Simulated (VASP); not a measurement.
# CaC2 (Pnnm) in VASP: single point with PBEsol

Aim: the single point of CaC2 with PBEsol.

All numbers are computed with VASP 6.6.1; they aren't measurements. Logs are shortened: lines on timing, memory, paths and dates and some standing lists are left out, and cuts for length are marked.

## Step 1: The cell of the first run

Symmetry: Pnnm, No. 58, orthorhombic system. The conventional cell has a = 4.407 Å, b = 5.904 Å, c = 3.897 Å, α = 90.00°, β = 90.00°, γ = 90.00°. Within 3.5 Å of Ca (site symmetry 2/m) lie 12 C at 2.62 to 3.37 Å. C (site symmetry m) has 1 C at 1.26 Å within 1.7 Å.

## Step 2: Single point, PBEsol

Contents of INCAR:

```
SYSTEM = CaC2
PREC = Accurate
ENCUT = 520
EDIFF = 1E-6
ISMEAR = 0
SIGMA = 0.1
LREAL = .FALSE.
LASPH = .TRUE.
NELM = 80
ALGO = Normal
ISIF = 2
LWAVE = .FALSE.
LCHARG = .FALSE.
GGA = PS
NBANDS = 27
```

Contents of KPOINTS:

```
Automatic mesh
0
G
  4 4 6
  0 0 0
```

Contents of POSCAR:

```
CaC2
1.0
    4.4072330000      0.0000000000      0.0000000000
    0.0000000000      5.9043490000      0.0000000000
    0.0000000000      0.0000000000      3.8973430000
Ca C
2 4
Direct
    0.0000000000      0.0000000000      0.0000000000
    0.5000000000      0.5000000000      0.5000000000
    0.8866570000      0.5644680000      0.0000000000
    0.6133430000      0.0644680000      0.5000000000
    0.3866570000      0.9355320000      0.5000000000
    0.1133430000      0.4355320000      0.0000000000
```

Potentials or basis: VASP PAW PBE potentials, release 64 (Ca_sv, C).

Command:

```bash
$ cat potpaw_PBE.64/Ca_sv/POTCAR potpaw_PBE.64/C/POTCAR > POTCAR
$ mpirun -np 1 vasp_std > vasp.out
```

OUTCAR:

```text
SYSTEM = CaC2
   PREC = Accurate
   ENCUT = 520
   EDIFF = 1E-6
   ISMEAR = 0
   LREAL = .FALSE.
   LASPH = .TRUE.
   NELM = 80
   ISIF = 2
   GGA = PS

 ion  position               nearest neighbor table
   1  0.000  0.000  0.000-   4 2.62   5 2.62   4 2.62   5 2.62   3 2.62   6 2.62
   2  0.500  0.500  0.500-   3 2.62   6 2.62   3 2.62   6 2.62   5 2.62   4 2.62
   3  0.887  0.564  0.000-   6 1.26   2 2.62   2 2.62   1 2.62
   4  0.613  0.064  0.500-   5 1.26   1 2.62   1 2.62   2 2.62
   5  0.387  0.936  0.500-   4 1.26   1 2.62   1 2.62   2 2.62
   6  0.113  0.436  0.000-   3 1.26   2 2.62   2 2.62   1 2.62

  LATTYP: Found a simple orthorhombic cell.
 ALAT       =     3.8973430000
 B/A-ratio  =     1.1308301579
 C/A-ratio  =     1.5149677614

  Lattice vectors:

 A1 = (   0.0000000000,   0.0000000000,   3.8973430000)
 A2 = (   4.4072330000,   0.0000000000,   0.0000000000)
 A3 = (   0.0000000000,   5.9043490000,   0.0000000000)

Analysis of symmetry for initial positions (statically):
=====================================================================
 Subroutine PRICEL returns:
 Original cell was already a primitive cell.

 Routine SETGRP: Setting up the symmetry group for a
 simple orthorhombic supercell.

 Subroutine GETGRP returns: Found  8 space group operations
 (whereof  4 operations were pure point group operations)
 out of a pool of  8 trial point group operations.

The static configuration has the point symmetry C_2h.
 The point group associated with its full space group is D_2h.

Analysis of symmetry for dynamics (positions and initial velocities):
=====================================================================
 Subroutine PRICEL returns:
 Original cell was already a primitive cell.

 Routine SETGRP: Setting up the symmetry group for a
 simple orthorhombic supercell.

 Subroutine GETGRP returns: Found  8 space group operations
 (whereof  4 operations were pure point group operations)
 out of a pool of  8 trial point group operations.

The dynamic configuration has the point symmetry C_2h.
 The point group associated with its full space group is D_2h.

 Subroutine INISYM returns: Found  8 space group operations
 (whereof  4 operations are pure point group operations),
 and found     1 'primitive' translations

----------------------------------------------------------------------------------------

                                     Primitive cell

  volume of cell :     101.4160

  direct lattice vectors                    reciprocal lattice vectors
     4.407233000  0.000000000  0.000000000     0.226899735  0.000000000  0.000000000
     0.000000000  5.904349000  0.000000000     0.000000000  0.169366682  0.000000000
     0.000000000  0.000000000  3.897343000     0.000000000  0.000000000  0.256585063

  length of vectors
     4.407233000  5.904349000  3.897343000     0.226899735  0.169366682  0.256585063

  position of ions in fractional coordinates (direct lattice)
     0.000000000  0.000000000  0.000000000
     0.500000000  0.500000000  0.500000000
     0.886657000  0.564468000  0.000000000
     0.613343000  0.064468000  0.500000000
     0.386657000  0.935532000  0.500000000
     0.113343000  0.435532000  0.000000000

  ion indices of the primitive-cell ions
   primitive index   ion index
                 1           1
                 2           2
                 3           3
                 4           4
                 5           5
                 6           6

----------------------------------------------------------------------------------------

 KPOINTS: Automatic mesh

Automatic generation of k-mesh.
 Grid dimensions read from file:
 generate k-points for:    4    4    6

 Generating k-lattice:

  Cartesian coordinates                     Fractional coordinates (reciprocal lattice)
     0.056724934  0.000000000  0.000000000     0.250000000  0.000000000  0.000000000
     0.000000000  0.042341671  0.000000000     0.000000000  0.250000000  0.000000000
     0.000000000  0.000000000  0.042764177     0.000000000  0.000000000  0.166666667

  Length of vectors
     0.056724934  0.042341671  0.042764177

  Shift w.r.t. Gamma in fractional coordinates (k-lattice)
     0.000000000  0.000000000  0.000000000

 Subroutine IBZKPT returns following result:
 ===========================================

 Found     36 irreducible k-points:

 Following reciprocal coordinates:
            Coordinates               Weight
  0.000000  0.000000  0.000000      1.000000
  0.250000  0.000000  0.000000      2.000000
  0.500000  0.000000  0.000000      1.000000
  0.000000  0.250000  0.000000      2.000000
  0.250000  0.250000  0.000000      4.000000
  0.500000  0.250000  0.000000      2.000000
[... 16 lines left out ...]
  0.250000  0.250000  0.333333      8.000000
  0.500000  0.250000  0.333333      4.000000
 [... further k-points ...]
   k-points           NKPTS =     36   k-points in BZ     NKDIM =     36   number of bands    NBANDS=     27
   number of dos      NEDOS =    301   number of ions     NIONS =      6
   total plane-waves  NPLWV =  51840
   dimension x,y,z NGX =    36 NGY =   48 NGZ =   30
   dimension x,y,z NGXF=    72 NGYF=   96 NGZF=   60
   ions per type =               2   4
   NGX,Y,Z   is equivalent  to a cutoff of  13.58, 13.52, 12.80 a.u.
   NGXF,Y,Z  is equivalent  to a cutoff of  27.16, 27.03, 25.59 a.u.
 SYSTEM =  CaC2
   PREC   = accura    normal or accurate (medium, high low for compatibility)
   ISTART =      0    job   : 0-new  1-cont  2-samecut
   ICHARG =      2    charge: 1-file 2-atom 10-const
   ISPIN  =      1    spin polarized calculation?
   LNONCOLLINEAR =      F non collinear calculations
   LSORBIT =      F    spin-orbit coupling
   LASPH  =      T    aspherical Exc in radial PAW
   ENCUT  =  520.0 eV  38.22 Ry    6.18 a.u.   8.19 10.98  7.25*2*pi/ulx,y,z
   NELM   =     80;   NELMIN=  2; NELMDL= -5     # of ELM steps
   EDIFF  = 0.1E-05   stopping-criterion for ELM
   LREAL  =      F    real-space projection
   EDIFFG = 0.1E-04   stopping-criterion for IOM
   NSW    =      0    number of steps for IOM
   IBRION =     -1    ionic relax: 0-MD 1-quasi-New 2-CG
   NFREE  =      0    steps in history (QN), initial steepest desc. (CG)
   ISIF   =      2    stress and relaxation
   ISYM   =      2    0-nonsym 1-usesym 2-fastsym
   POTIM  = 0.5000    time-step for ionic-motion
   TEBEG  =    0.0;   TEEND  =   0.0 temperature during run
   PSTRESS=    0.0 pullay stress
   NELECT =      36.0000    total number of electrons
   NUPDOWN=      -1.0000    fix difference up-down
   EMIN   =  10.00;   EMAX   =-10.00  energy-range for DOS
   EFERMI =   0.00;   METHOD = LEGACY
   ISMEAR =     0;   SIGMA  =   0.10  broadening in eV -4-tet -1-fermi 0-gaus
   EFERMI_NEDOS =   21; number of points for ismear=-14 and -15
   IALGO  =     38    algorithm
   IMIX   =      4    mixing-type and parameters
     AMIX     =   0.40;   BMIX     =  1.00
     AMIX_MAG =   1.60;   BMIX_MAG =  1.00
  volume/ion in A,a.u.               =      16.90       114.06
  Fermi-wavevector in a.u.,A,eV,Ry     =   1.159151  2.190478 18.281218  1.343632
  Thomas-Fermi vector in A             =   2.295747
   LORBIT       =      0    0 simple, 1 ext, 2 COOP (PROOUT), +10 PAW based schemes
   GGA     = PS    functional components
   LHFCALC =     F    Hartree Fock is set to
   AEXX    =    0.0000 exact exchange contribution
   IVDW    =     0    specifies the selected vdW correction
   LEPSILON=     F    determine dielectric tensor
   LRPA    =     F    only Hartree local field effects (RPA)
 non-spin polarized calculation
 Gauss-broadening in eV      SIGMA  =   0.10
  energy-cutoff  :      520.00
  volume of cell :      101.42
 maximum number of plane-waves:      2744
 NGX is ok and might be reduce to    36
   NGX = 17   NGY = 21   NGZ = 15

 number of electron      36.0000005 magnetization

 Free energy of the ion-electron system (eV)
  ---------------------------------------------------
  ext. energy  EPLUGINS =         0.00000000
  ---------------------------------------------------
  free energy    TOTEN  =       -42.00263406 eV

  energy without entropy =      -42.00263406  energy(sigma->0) =      -42.00263406

 E-fermi :   1.0850     XC(G=0):  -9.3106

 val. band max:        0.5423677020   @ k =   0.5000   0.0000   0.0000
 cond. band min:       3.3184779647   @ k =   0.0000   0.0000   0.0000
 fundamental gap:      2.7761102627
 Fermi energy:         1.0849865145

 k-point     1 :       0.0000    0.0000    0.0000
  band No.  band energies     occupation
      1     -37.8955      2.00000
      2     -37.8860      2.00000
      3     -19.0509      2.00000
      4     -19.0362      2.00000
      5     -18.9896      2.00000
      6     -18.9562      2.00000
[... 19 lines left out ...]
     26       6.6744      0.00000
     27       7.7779      0.00000

 k-point     2 :       0.2500    0.0000    0.0000
  band No.  band energies     occupation
      1     -37.8935      2.00000
      2     -37.8869      2.00000
      3     -19.0499      2.00000
      4     -19.0391      2.00000
      5     -19.0137      2.00000
      6     -18.9684      2.00000
[... 19 lines left out ...]
     26       7.1286      0.00000
     27       7.3398      0.00000

 k-point     3 :       0.5000    0.0000    0.0000
  band No.  band energies     occupation
      1     -37.8897      2.00000
      2     -37.8897      2.00000
      3     -19.0552      2.00000
      4     -19.0552      2.00000
      5     -18.9992      2.00000
      6     -18.9992      2.00000
[... 594 lines left out ...]
      1     -37.8870      2.00000
      2     -37.8846      2.00000
      3     -19.0383      2.00000
      4     -19.0367      2.00000
      5     -19.0293      2.00000
      6     -18.9991      2.00000
[... 19 lines left out ...]
     26       7.2762      0.00000
     27       7.5187      0.00000

 k-point    24 :       0.5000    0.2500    0.3333
  band No.  band energies     occupation
      1     -37.8853      2.00000
      2     -37.8853      2.00000
      3     -19.0469      2.00000
      4     -19.0469      2.00000
      5     -19.0067      2.00000
      6     -19.0067      2.00000
[... 19 lines left out ...]
     26       7.3679      0.00000
     27       7.6191      0.00000

 [... further k-points ...]

------------------------ aborting loop because EDIFF is reached ----------------------------------------

  FORCE on cell =-STRESS in cart. coord.  units (eV):
  Direction    XX          YY          ZZ          XY          YZ          ZX
  --------------------------------------------------------------------------------------
  -------------------------------------------------------------------------------------
  Total       -1.2800260     -1.2657497     -1.4930975      0.0000000      0.0000000      0.0000000
  in kB      -20.2219345    -19.9963964    -23.5880526      0.0000000      0.0000000      0.0000000
  external PRESSURE =     -21.2687945 kB  Pullay stress =       0.0000000 kB

 VOLUME and BASIS-vectors are now :
 -----------------------------------------------------------------------------
  energy-cutoff  :      520.00
  volume of cell :      101.42
      direct lattice vectors                 reciprocal lattice vectors
     4.407233000  0.000000000  0.000000000     0.226899735  0.000000000  0.000000000
     0.000000000  5.904349000  0.000000000     0.000000000  0.169366682  0.000000000
     0.000000000  0.000000000  3.897343000     0.000000000  0.000000000  0.256585063

 POSITION                                       TOTAL-FORCE (eV/Angst)
 -----------------------------------------------------------------------------------
      0.00000      0.00000      0.00000        -0.000000     -0.000000      0.000000
      2.20362      2.95217      1.94867        -0.000000     -0.000000      0.000000
      3.90770      3.33282      0.00000        -0.130786      0.055283     -0.000000
      2.70315      0.38064      1.94867         0.130786      0.055283      0.000000
      1.70409      5.52371      1.94867        -0.130786     -0.055283     -0.000000
      0.49953      2.57153      0.00000         0.130786     -0.055283      0.000000
 -----------------------------------------------------------------------------------
    total drift:                                0.000000      0.000000     -0.000000

  FREE ENERGIE OF THE ION-ELECTRON SYSTEM (eV)
  ---------------------------------------------------
  free  energy   TOTEN  =       -42.0026340567 eV

  energy  without entropy=      -42.0026340567  energy(sigma->0) =      -42.00263406
```

Wall time 85 s (1 thread of AMD EPYC 7R13 (Zen 3), shared host); peak memory 0.22 GiB.

Results:

| Property | Result |
| --- | --- |
| Free energy | -42.0026 eV |
| Pressure | -2.1 GPa |
| Largest force | 0.142 eV/Å |
| Band gap on the k mesh | 2.78 eV (least direct gap 3.11 eV) |

Forces on the atoms (eV/Å):
```
Ca   0.000  0.000  0.000
Ca   0.000  0.000  0.000
C   -0.131  0.055  0.000
C    0.131  0.055  0.000
C   -0.131 -0.055  0.000
C    0.131 -0.055  0.000
```

Caveat: the PAW data sets were made with another functional, which shifts forces and pressure a little.
